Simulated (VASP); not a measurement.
# TaTi3 (Fm-3m) in VASP: single point with PBEsol

Aim: the single point of TaTi3 with PBEsol.

Everything below comes from runs of VASP 6.6.1. Logs are shortened: lines on timing, memory, paths and dates and some standing lists are left out, and cuts for length are marked.

## Step 1: The cell of the first run

It takes space group Fm-3m (No. 225, cubic). The conventional cell has a = 6.533 Å, b = 6.533 Å, c = 6.533 Å, α = 90.00°, β = 90.00°, γ = 90.00°. Within 3.7 Å of Ti (site symmetry -43m) lie 10 Ti at 2.83 to 3.27 Å and 4 Ta at 2.83 Å. Within 3.7 Å of Ti (site symmetry m-3m) lie 8 Ti at 2.83 Å and 6 Ta at 3.27 Å. Within 3.7 Å of Ta (site symmetry m-3m) lie 14 Ti at 2.83 to 3.27 Å.

## Step 2: Single point, PBEsol

File INCAR:

```
SYSTEM = TaTi3
PREC = Accurate
ENCUT = 500
EDIFF = 1E-6
ISMEAR = -1
SIGMA = 0.1
LREAL = .FALSE.
LASPH = .TRUE.
NELM = 120
ALGO = Normal
ISIF = 2
LWAVE = .FALSE.
LCHARG = .FALSE.
GGA = PS
NBANDS = 32
GGA_COMPAT = .FALSE.
```

File KPOINTS:

```
regular mesh
0
G
  6 6 6
  0 0 0
```

File POSCAR:

```
TaTi3
1.0
    0.0000000000      3.2665280000      3.2665280000
    3.2665280000      0.0000000000      3.2665280000
    3.2665280000      3.2665280000      0.0000000000
Ti Ta
3 1
Direct
    0.2500000000      0.2500000000      0.2500000000
    0.7500000000      0.7500000000      0.7500000000
    0.5000000000      0.5000000000      0.5000000000
    0.0000000000      0.0000000000      0.0000000000
```

Potentials or basis: VASP PAW PBE potentials, release 64 (Ti_sv, Ta_pv).

Command:

```sh
$ cat potpaw_PBE.64/Ti_sv/POTCAR potpaw_PBE.64/Ta_pv/POTCAR > POTCAR
$ mpirun -np 1 vasp_std > vasp.out
```

OUTCAR:

```text
SYSTEM = TaTi3
   PREC = Accurate
   ENCUT = 500
   EDIFF = 1E-6
   ISMEAR = -1
   LREAL = .FALSE.
   LASPH = .TRUE.
   NELM = 120
   ISIF = 2
   GGA = PS

 ion  position               nearest neighbor table
   1  0.250  0.250  0.250-   4 2.83   4 2.83   4 2.83   3 2.83   4 2.83   3 2.83   3 2.83   3 2.83

   2  0.750  0.750  0.750-   3 2.83   3 2.83   3 2.83   3 2.83   4 2.83   4 2.83   4 2.83   4 2.83

   3  0.500  0.500  0.500-   1 2.83   1 2.83   1 2.83   1 2.83   2 2.83   2 2.83   2 2.83   2 2.83

   4  0.000  0.000  0.000-   2 2.83   2 2.83   2 2.83   1 2.83   2 2.83   1 2.83   1 2.83   1 2.83

  LATTYP: Found a face centered cubic cell.
 ALAT       =     6.5330560000

  Lattice vectors:

 A1 = (   0.0000000000,   3.2665280000,   3.2665280000)
 A2 = (   3.2665280000,   0.0000000000,   3.2665280000)
 A3 = (   3.2665280000,   3.2665280000,   0.0000000000)

Analysis of symmetry for initial positions (statically):
=====================================================================
 Subroutine PRICEL returns:
 Original cell was already a primitive cell.

 Routine SETGRP: Setting up the symmetry group for a
 face centered cubic supercell.

 Subroutine GETGRP returns: Found 48 space group operations
 (whereof 48 operations were pure point group operations)
 out of a pool of 48 trial point group operations.

The static configuration has the point symmetry O_h .

Analysis of symmetry for dynamics (positions and initial velocities):
=====================================================================
 Subroutine PRICEL returns:
 Original cell was already a primitive cell.

 Routine SETGRP: Setting up the symmetry group for a
 face centered cubic supercell.

 Subroutine GETGRP returns: Found 48 space group operations
 (whereof 48 operations were pure point group operations)
 out of a pool of 48 trial point group operations.

The dynamic configuration has the point symmetry O_h .

 Subroutine INISYM returns: Found 48 space group operations
 (whereof 48 operations are pure point group operations),
 and found     1 'primitive' translations

----------------------------------------------------------------------------------------

                                     Primitive cell

  volume of cell :      69.7090

  direct lattice vectors                    reciprocal lattice vectors
     0.000000000  3.266528000  3.266528000    -0.153067722  0.153067722  0.153067722
     3.266528000  0.000000000  3.266528000     0.153067722 -0.153067722  0.153067722
     3.266528000  3.266528000  0.000000000     0.153067722  0.153067722 -0.153067722

  length of vectors
     4.619568199  4.619568199  4.619568199     0.265121072  0.265121072  0.265121072

  position of ions in fractional coordinates (direct lattice)
     0.250000000  0.250000000  0.250000000
     0.750000000  0.750000000  0.750000000
     0.500000000  0.500000000  0.500000000
     0.000000000  0.000000000  0.000000000

  ion indices of the primitive-cell ions
   primitive index   ion index
                 1           1
                 2           2
                 3           3
                 4           4

----------------------------------------------------------------------------------------

 KPOINTS: regular mesh

Automatic generation of k-mesh.
 Grid dimensions read from file:
 generate k-points for:    6    6    6

 Generating k-lattice:

  Cartesian coordinates                     Fractional coordinates (reciprocal lattice)
    -0.025511287  0.025511287  0.025511287     0.166666667  0.000000000  0.000000000
     0.025511287 -0.025511287  0.025511287     0.000000000  0.166666667  0.000000000
     0.025511287  0.025511287 -0.025511287     0.000000000  0.000000000  0.166666667

  Length of vectors
     0.044186845  0.044186845  0.044186845

  Shift w.r.t. Gamma in fractional coordinates (k-lattice)
     0.000000000  0.000000000  0.000000000

 Subroutine IBZKPT returns following result:
 ===========================================

 Found     16 irreducible k-points:

 Following reciprocal coordinates:
            Coordinates               Weight
  0.000000  0.000000  0.000000      1.000000
  0.166667  0.000000  0.000000      8.000000
  0.333333  0.000000  0.000000      8.000000
  0.500000  0.000000  0.000000      4.000000
  0.166667  0.166667  0.000000      6.000000
  0.333333  0.166667  0.000000     24.000000
[... 8 lines left out ...]
 -0.333333  0.333333  0.166667     24.000000
 -0.333333  0.500000  0.166667     12.000000
   k-points           NKPTS =     16   k-points in BZ     NKDIM =     16   number of bands    NBANDS=     32
   number of dos      NEDOS =    301   number of ions     NIONS =      4
   total plane-waves  NPLWV =  46656
   dimension x,y,z NGX =    36 NGY =   36 NGZ =   36
   dimension x,y,z NGXF=    72 NGYF=   72 NGZF=   72
   ions per type =               3   1
   NGX,Y,Z   is equivalent  to a cutoff of  12.96, 12.96, 12.96 a.u.
   NGXF,Y,Z  is equivalent  to a cutoff of  25.91, 25.91, 25.91 a.u.
 SYSTEM =  TaTi3
   PREC   = accura    normal or accurate (medium, high low for compatibility)
   ISTART =      0    job   : 0-new  1-cont  2-samecut
   ICHARG =      2    charge: 1-file 2-atom 10-const
   ISPIN  =      1    spin polarized calculation?
   LNONCOLLINEAR =      F non collinear calculations
   LSORBIT =      F    spin-orbit coupling
   LASPH  =      T    aspherical Exc in radial PAW
   ENCUT  =  500.0 eV  36.75 Ry    6.06 a.u.   8.42  8.42  8.42*2*pi/ulx,y,z
   NELM   =    120;   NELMIN=  2; NELMDL= -5     # of ELM steps
   EDIFF  = 0.1E-05   stopping-criterion for ELM
   LREAL  =      F    real-space projection
   EDIFFG = 0.1E-04   stopping-criterion for IOM
   NSW    =      0    number of steps for IOM
   IBRION =     -1    ionic relax: 0-MD 1-quasi-New 2-CG
   NFREE  =      0    steps in history (QN), initial steepest desc. (CG)
   ISIF   =      2    stress and relaxation
   ISYM   =      2    0-nonsym 1-usesym 2-fastsym
   POTIM  = 0.5000    time-step for ionic-motion
   TEBEG  =    0.0;   TEEND  =   0.0 temperature during run
   PSTRESS=    0.0 pullay stress
   NELECT =      47.0000    total number of electrons
   NUPDOWN=      -1.0000    fix difference up-down
   EMIN   =  10.00;   EMAX   =-10.00  energy-range for DOS
   EFERMI =   0.00;   METHOD = LEGACY
   ISMEAR =    -1;   SIGMA  =   0.10  broadening in eV -4-tet -1-fermi 0-gaus
   EFERMI_NEDOS =   21; number of points for ismear=-14 and -15
   IALGO  =     38    algorithm
   IMIX   =      4    mixing-type and parameters
     AMIX     =   0.40;   BMIX     =  1.00
     AMIX_MAG =   1.60;   BMIX_MAG =  1.00
  volume/ion in A,a.u.               =      17.43       117.60
  Fermi-wavevector in a.u.,A,eV,Ry     =   1.435526  2.712751 28.038001  2.060735
  Thomas-Fermi vector in A             =   2.554815
   LORBIT       =      0    0 simple, 1 ext, 2 COOP (PROOUT), +10 PAW based schemes
   GGA     = PS    functional components
   LHFCALC =     F    Hartree Fock is set to
   AEXX    =    0.0000 exact exchange contribution
   IVDW    =     0    specifies the selected vdW correction
   LEPSILON=     F    determine dielectric tensor
   LRPA    =     F    only Hartree local field effects (RPA)
 non-spin polarized calculation
  energy-cutoff  :      500.00
  volume of cell :       69.71
 maximum number of plane-waves:      1807
 NGX is ok and might be reduce to    36
   NGX = 17   NGY = 17   NGZ = 17

 number of electron      46.9999990 magnetization

 Free energy of the ion-electron system (eV)
  ---------------------------------------------------
  ext. energy  EPLUGINS =         0.00000000
  ---------------------------------------------------
  free energy    TOTEN  =       -37.30917642 eV

  energy without entropy =      -37.03853852  energy(sigma->0) =      -37.17385747

 E-fermi :   7.3440     XC(G=0): -11.9542

 val. band max:        7.2965963789   @ k =   0.5000   0.1667   0.0000
 cond. band min:       7.3516646768   @ k =   0.5000   0.3333   0.1667
 fundamental gap:      0.0550682980
 Fermi energy:         7.3439825354

 k-point     1 :       0.0000    0.0000    0.0000
  band No.  band energies     occupation
      1     -48.9972      2.00000
      2     -48.7105      2.00000
      3     -48.7042      2.00000
      4     -26.3433      2.00000
      5     -26.3433      2.00000
      6     -26.3433      2.00000
[... 24 lines left out ...]
     31      10.5668      0.00000
     32      11.5075      0.00000

 k-point     2 :       0.1667    0.0000    0.0000
  band No.  band energies     occupation
      1     -48.9929      2.00000
      2     -48.7129      2.00000
      3     -48.7062      2.00000
      4     -26.3483      2.00000
      5     -26.3483      2.00000
      6     -26.3461      2.00000
[... 24 lines left out ...]
     31      10.5243      0.00000
     32      10.5243      0.00000

 k-point     3 :       0.3333    0.0000    0.0000
  band No.  band energies     occupation
      1     -48.9840      2.00000
      2     -48.7175      2.00000
      3     -48.7109      2.00000
      4     -26.3581      2.00000
      5     -26.3581      2.00000
      6     -26.3467      2.00000
[... 24 lines left out ...]
     31      10.4019      0.00000
     32      10.4019      0.00000

 k-point     4 :       0.5000    0.0000    0.0000
  band No.  band energies     occupation
      1     -48.9794      2.00000
      2     -48.7197      2.00000
      3     -48.7136      2.00000
      4     -26.3629      2.00000
      5     -26.3629      2.00000
      6     -26.3424      2.00000
[... 374 lines left out ...]
     31      10.0315      0.00000
     32      10.0953      0.00000

 k-point    15 :      -0.3333    0.3333    0.1667
  band No.  band energies     occupation
      1     -48.9748      2.00000
      2     -48.7198      2.00000
      3     -48.7183      2.00000
      4     -26.3833      2.00000
      5     -26.3613      2.00000
      6     -26.3559      2.00000
[... 24 lines left out ...]
     31       9.7780      0.00000
     32      10.6544      0.00000

 k-point    16 :      -0.3333    0.5000    0.1667
  band No.  band energies     occupation
      1     -48.9733      2.00000
      2     -48.7226      2.00000
      3     -48.7171      2.00000
      4     -26.3937      2.00000
      5     -26.3830      2.00000
      6     -26.3377      2.00000
[... 24 lines left out ...]
     31       9.9091      0.00000
     32      10.5545      0.00000

------------------------ aborting loop because EDIFF is reached ----------------------------------------

  FORCE on cell =-STRESS in cart. coord.  units (eV):
  Direction    XX          YY          ZZ          XY          YZ          ZX
  --------------------------------------------------------------------------------------
  -------------------------------------------------------------------------------------
  Total       -2.2096430     -2.2096430     -2.2096430      0.0000000     -0.0000000      0.0000000
  in kB      -50.7859455    -50.7859455    -50.7859455      0.0000000     -0.0000000      0.0000000
  external PRESSURE =     -50.7859455 kB  Pullay stress =       0.0000000 kB

 VOLUME and BASIS-vectors are now :
 -----------------------------------------------------------------------------
  energy-cutoff  :      500.00
  volume of cell :       69.71
      direct lattice vectors                 reciprocal lattice vectors
     0.000000000  3.266528000  3.266528000    -0.153067722  0.153067722  0.153067722
     3.266528000  0.000000000  3.266528000     0.153067722 -0.153067722  0.153067722
     3.266528000  3.266528000  0.000000000     0.153067722  0.153067722 -0.153067722

 POSITION                                       TOTAL-FORCE (eV/Angst)
 -----------------------------------------------------------------------------------
      1.63326      1.63326      1.63326        -0.000000      0.000000      0.000000
      4.89979      4.89979      4.89979        -0.000000     -0.000000     -0.000000
      3.26653      3.26653      3.26653         0.000000      0.000000      0.000000
      0.00000      0.00000      0.00000         0.000000      0.000000      0.000000
 -----------------------------------------------------------------------------------
    total drift:                                0.000000      0.000000      0.000000

  FREE ENERGIE OF THE ION-ELECTRON SYSTEM (eV)
  ---------------------------------------------------
  free  energy   TOTEN  =       -37.3091764163 eV

  energy  without entropy=      -37.0385385154  energy(sigma->0) =      -37.17385747
```

It took 82 s on 1 thread of Intel Xeon 8259CL, shared host; peak memory 0.22 GiB.

What came out:

- Free energy: -37.3092 eV
- Pressure: -5.1 GPa
- Band gap on the k mesh: zero (an odd number of electrons rules out a gap without spin polarisation)

Caveat: the cell stands under tension; the PAW data sets were made with another functional, which shifts forces and pressure a little; spin-orbit coupling is left out, which moves the levels of the heavy elements.
